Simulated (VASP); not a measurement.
# KHfO3 (P1) in VASP: further runs, part 2 of 2

VASP 6.6.1. The steps go on from the part before.

## (3) Single point, r2SCAN

This run uses another cell than the first one, of 14.59 Å³/atom, 1.014 times its volume.

The input, POSCAR:

```
KHfO3
1.0
    4.1779540000      0.0000000000      0.0000000000
    0.0000000000      4.1779540000      0.0000000000
    0.0000000000      0.0000000000      4.1779540000
K Hf O
1 1 3
Direct
    0.5241435317      0.4922659907      0.5030576310
    0.0066964096      0.0308459973      0.0389017283
    0.4887698524     -0.0299045969     -0.0062333199
   -0.0035316426      0.4885067517     -0.0408914344
    0.0263737450     -0.0011989092      0.5608417578
```

The input, INCAR.step1:

```
SYSTEM = KHfO3
PREC     = Accurate       ! precision mode
ENCUT    = 520            ! plane-wave cutoff, eV
ISMEAR   = 0              ! smearing method
SIGMA    = 0.1            ! smearing width, eV
LREAL    = .FALSE.        ! projectors in reciprocal space
LASPH    = .TRUE.         ! aspherical terms in the spheres
NELM     = 80             ! most SCF steps
NBANDS   = 26             ! bands
GGA      = PE             ! functional
ALGO     = Normal         ! electronic algorithm
EDIFF    = 1E-4           ! SCF threshold, eV
LWAVE    = .TRUE.         ! write WAVECAR
LCHARG   = .FALSE.        ! write CHGCAR
```

The input, INCAR.step2:

```
SYSTEM = KHfO3
PREC     = Accurate       ! precision mode
ENCUT    = 520            ! plane-wave cutoff, eV
EDIFF    = 1E-6           ! SCF threshold, eV
ISMEAR   = 0              ! smearing method
SIGMA    = 0.1            ! smearing width, eV
LREAL    = .FALSE.        ! projectors in reciprocal space
LASPH    = .TRUE.         ! aspherical terms in the spheres
NELM     = 80             ! most SCF steps
ALGO     = Normal         ! electronic algorithm
ISIF     = 2              ! what is computed and relaxed
LWAVE    = .FALSE.        ! write WAVECAR
LCHARG   = .FALSE.        ! write CHGCAR
METAGGA  = R2SCAN         ! meta-GGA
LMIXTAU  = .TRUE.       
NBANDS   = 26             ! bands
ISTART   = 1
```

The input, KPOINTS:

```
regular mesh
0
G
  5 5 5
  0 0 0
```

Potentials or basis: VASP PAW PBE potentials, release 64 (K_sv, Hf_pv, O).

The run is started by

```console
> cat potpaw_PBE.64/K_sv/POTCAR potpaw_PBE.64/Hf_pv/POTCAR potpaw_PBE.64/O/POTCAR > POTCAR
> cp INCAR.step1 INCAR
> mpirun -np 1 vasp_std > vasp.out
> cp INCAR.step2 INCAR
> mpirun -np 1 vasp_std > vasp.out
```

OUTCAR:

```text
SYSTEM = KHfO3
   PREC = Accurate
   ENCUT = 520
   EDIFF = 1E-6
   ISMEAR = 0
   LREAL = .FALSE.
   LASPH = .TRUE.
   NELM = 80
   ISIF = 2
   METAGGA = R2SCAN
   ISTART = 1

 ion  position               nearest neighbor table
   1  0.524  0.492  0.503-   4 2.74   3 2.87   2 3.40   2 3.49   2 3.58   2 3.59   2 3.66   2 3.67
                             2 3.76   2 3.84
   2  0.007  0.031  0.039-   4 1.94   5 2.00   3 2.04   5 2.19   3 2.19   4 2.29   1 3.40   1 3.49
                             1 3.58   1 3.59   1 3.66   1 3.67   1 3.76   1 3.84
   3  0.489  0.970  0.994-   2 2.04   2 2.19   1 2.87
   4  0.996  0.489  0.959-   2 1.94   2 2.29   1 2.74
   5  0.026  0.999  0.561-   2 2.00   2 2.19

  LATTYP: Found a simple cubic cell.
 ALAT       =     4.1779540000

  Lattice vectors:

 A1 = (   4.1779540000,   0.0000000000,   0.0000000000)
 A2 = (   0.0000000000,   4.1779540000,   0.0000000000)
 A3 = (   0.0000000000,   0.0000000000,   4.1779540000)

Analysis of symmetry for initial positions (statically):
=====================================================================
 Subroutine PRICEL returns:
 Original cell was already a primitive cell.

 Routine SETGRP: Setting up the symmetry group for a
 simple cubic supercell.

 Subroutine GETGRP returns: Found  1 space group operations
 (whereof  1 operations were pure point group operations)
 out of a pool of 48 trial point group operations.

The static configuration has the point symmetry C_1 .

Analysis of symmetry for dynamics (positions and initial velocities):
=====================================================================
 Subroutine PRICEL returns:
 Original cell was already a primitive cell.

 Routine SETGRP: Setting up the symmetry group for a
 simple cubic supercell.

[... 121 lines left out ...]
   NELECT =      37.0000    total number of electrons
   NUPDOWN=      -1.0000    fix difference up-down
   EMIN   =  10.00;   EMAX   =-10.00  energy-range for DOS
   EFERMI =   0.00;   METHOD = LEGACY
   ISMEAR =     0;   SIGMA  =   0.10  broadening in eV -4-tet -1-fermi 0-gaus
   EFERMI_NEDOS =   21; number of points for ismear=-14 and -15
   IALGO  =     38    algorithm
   IMIX   =      4    mixing-type and parameters
     AMIX     =   0.40;   BMIX     =  1.00
     AMIX_MAG =   1.60;   BMIX_MAG =  1.00
  volume/ion in A,a.u.               =      14.59        98.43
  Fermi-wavevector in a.u.,A,eV,Ry     =   1.305705  2.467425 23.196106  1.704866
  Thomas-Fermi vector in A             =   2.436556
   LORBIT       =      0    0 simple, 1 ext, 2 COOP (PROOUT), +10 PAW based schemes
   METAGGA = R2SCAN    functional components
   LHFCALC =     F    Hartree Fock is set to
   AEXX    =    0.0000 exact exchange contribution
   IVDW    =     0    specifies the selected vdW correction
   LEPSILON=     F    determine dielectric tensor
   LRPA    =     F    only Hartree local field effects (RPA)
 non-spin polarized calculation
 Gauss-broadening in eV      SIGMA  =   0.10
  energy-cutoff  :      520.00
  volume of cell :       72.93
 maximum number of plane-waves:      1971
   NGX = 15   NGY = 15   NGZ = 15

 number of electron      37.0000002 magnetization

 Free energy of the ion-electron system (eV)
  ---------------------------------------------------
  ext. energy  EPLUGINS =         0.00000000
  ---------------------------------------------------
  free energy    TOTEN  =       -82.12202500 eV

  energy without entropy =      -82.11345630  energy(sigma->0) =      -82.11774065

 E-fermi :   0.0660     XC(G=0): -10.6648

 val. band max:        0.0070187169   @ k =   0.2000   0.4000   0.2000
 cond. band min:       0.1670120499   @ k =   0.4000   0.4000   0.4000
 fundamental gap:      0.1599933330
 Fermi energy:         0.0660461776

 k-point     1 :       0.0000    0.0000    0.0000
  band No.  band energies     occupation
      1     -29.4911      2.00000
      2     -29.4271      2.00000
      3     -29.3943      2.00000
      4     -28.3694      2.00000
      5     -17.4197      2.00000
      6     -16.7713      2.00000
[... 685 lines left out ...]
     25      10.0916      0.00000
     26      10.4152      0.00000

 [... further k-points ...]
[... 5 lines left out ...]
  --------------------------------------------------------------------------------------
  -------------------------------------------------------------------------------------
  Total       -2.2177474     -0.3224996     -1.5884844     -0.2330452      0.0817190     -0.0084309
  in kB      -48.7227388     -7.0851467    -34.8981630     -5.1198808      1.7953223     -0.1852232
  external PRESSURE =     -30.2353495 kB  Pullay stress =       0.0000000 kB

 VOLUME and BASIS-vectors are now :
 -----------------------------------------------------------------------------
  energy-cutoff  :      520.00
  volume of cell :       72.93
      direct lattice vectors                 reciprocal lattice vectors
     4.177954000  0.000000000  0.000000000     0.239351606  0.000000000  0.000000000
     0.000000000  4.177954000  0.000000000     0.000000000  0.239351606  0.000000000
     0.000000000  0.000000000  4.177954000     0.000000000  0.000000000  0.239351606

 POSITION                                       TOTAL-FORCE (eV/Angst)
 -----------------------------------------------------------------------------------
      2.18985      2.05666      2.10175        -0.244407      0.278306      0.350119
      0.02798      0.12887      0.16253        -0.239512     -1.979840     -0.278122
      2.04206      4.05301      4.15191         0.971571      0.529414      1.059881
      4.16320      2.04096      4.00711        -0.040076      1.111277      1.408348
      0.11019      4.17295      2.34317        -0.447577      0.060844     -2.540226
 -----------------------------------------------------------------------------------
    total drift:                                0.002929     -0.000325     -0.002273

  FREE ENERGIE OF THE ION-ELECTRON SYSTEM (eV)
  ---------------------------------------------------
  free  energy   TOTEN  =       -82.1220250034 eV

  energy  without entropy=      -82.1134563002  energy(sigma->0) =      -82.11774065
```

Wall time 98 s (1 thread of Intel Xeon 6975P-C (Granite Rapids), shared host); peak memory 0.26 GiB.

Results:

```yaml
Free_energy: -82.1220 eV
Pressure: -3.0 GPa
Largest_force: 2.580 eV/Å
```

Forces in eV/Å, atoms in the order of the input:
```
K   -0.244  0.278  0.350
Hf  -0.240 -1.980 -0.278
O    0.972  0.529  1.060
O   -0.040  1.111  1.408
O   -0.448  0.061 -2.540
```

Caveat: the PAW data sets were made with another functional, which shifts forces and pressure a little; spin-orbit coupling is left out, which moves the levels of the heavy elements; an odd number of electrons without spin polarisation forces a metal; a magnetic or distorted state may lie lower.

## (4) Single point, r2SCAN

This run uses another cell than the first one, of 14.57 Å³/atom, 1.012 times its volume.

The input, POSCAR:

```
KHfO3
1.0
    4.1741613672     -0.0005756697     -0.0000724038
   -0.0005756697      4.1785689704      0.0002085524
   -0.0000724038      0.0002085524      4.1758782232
K Hf O
1 1 3
Direct
    0.5233219987      0.4932218118      0.5042690122
    0.0057124247      0.0242352494      0.0384834982
    0.4922007903     -0.0283026383     -0.0027594408
   -0.0037089200      0.4924771241     -0.0363445852
    0.0249257180     -0.0011164651      0.5520276178
```

The input, INCAR.step1:

```
SYSTEM = KHfO3
ALGO = Normal
EDIFF = 1E-4
ENCUT = 520
GGA = PE
ISMEAR = 0
LASPH = .True.
LCHARG = .False.
LREAL = .False.
LWAVE = .True.
NBANDS = 26
NELM = 60
PREC = Accurate
SIGMA = 0.1
```

The input, INCAR.step2:

```
SYSTEM = KHfO3
ALGO = Normal
EDIFF = 1E-6
ENCUT = 520
ISIF = 2
ISMEAR = 0
ISTART = 1
LASPH = .True.
LCHARG = .False.
LMIXTAU = .True.
LREAL = .False.
LWAVE = .False.
METAGGA = R2SCAN
NBANDS = 26
NELM = 60
PREC = Accurate
SIGMA = 0.1
```

The input, KPOINTS:

```
k-points
0
Gamma
  5 5 5
  0 0 0
```

The run is started by

```console
> cat potpaw_PBE.64/K_sv/POTCAR potpaw_PBE.64/Hf_pv/POTCAR potpaw_PBE.64/O/POTCAR > POTCAR
> cp INCAR.step1 INCAR
> mpirun -np 1 vasp_std > vasp.out
> cp INCAR.step2 INCAR
> mpirun -np 1 vasp_std > vasp.out
```

It took 1.9 min on 1 thread of Intel Xeon 6975P-C (Granite Rapids), shared host; peak memory 0.27 GiB.

The run converged. Its results:

```
Free energy   : -82.3327 eV
Pressure      : -4.2 GPa
Largest force : 2.049 eV/Å
```

Forces in eV/Å, atoms in the order of the input:
```
K   -0.236  0.228  0.320
Hf  -0.135 -1.419 -0.522
O    0.774  0.492  0.892
O   -0.005  0.608  1.318
O   -0.398  0.091 -2.008
```

Stress tensor (GPa, compression positive):
```
-5.06 -0.34 -0.06
-0.34 -3.15  0.18
-0.06  0.18 -4.38
```

Levels at points of the mesh, in eV from the Fermi level:
```csv
k point,band 15,band 16,band 17,band 18,band 19,band 20,band 21,band 22,band 23,band 24
"(0.00, 0.00, 0.00)",-0.59,-0.57,-0.26,-0.22,-0.08,5.23,5.56,5.75,6.68,8.41
```

Caveat: the PAW data sets were made with another functional, which shifts forces and pressure a little; spin-orbit coupling is left out, which moves the levels of the heavy elements; an odd number of electrons without spin polarisation forces a metal; a magnetic or distorted state may lie lower.

## (5) Overview

| cell | gap on the mesh (eV) | pressure (GPa) | largest force (eV/Å) |
| --- | --- | --- | --- |
| a = 4.152, b = 4.166, c = 4.160 Å, angles 90.0, 90.0, 90.1°, 5 atoms | none | -2.6 | 0.90 |
| a = 4.178 Å, 5 atoms | none | -3.0 | 2.58 |
| a = 4.174, b = 4.179, c = 4.176 Å, 5 atoms | none | -4.2 | 2.05 |

Alike in all rows: task single point; level r2SCAN; potentials or basis VASP PAW PBE potentials, release 64 (K_sv, Hf_pv, O); no spin polarisation; k mesh 5 × 5 × 5; cutoff (eV) 520; smearing gaussian 0.1 eV.

Caveats: the PAW data sets were made with another functional, which shifts forces and pressure a little; spin-orbit coupling is left out, which moves the levels of the heavy elements; an odd number of electrons without spin polarisation forces a metal; a magnetic or distorted state may lie lower.

Total energies depend on the potentials used, so only differences within one code and one set of settings carry meaning.
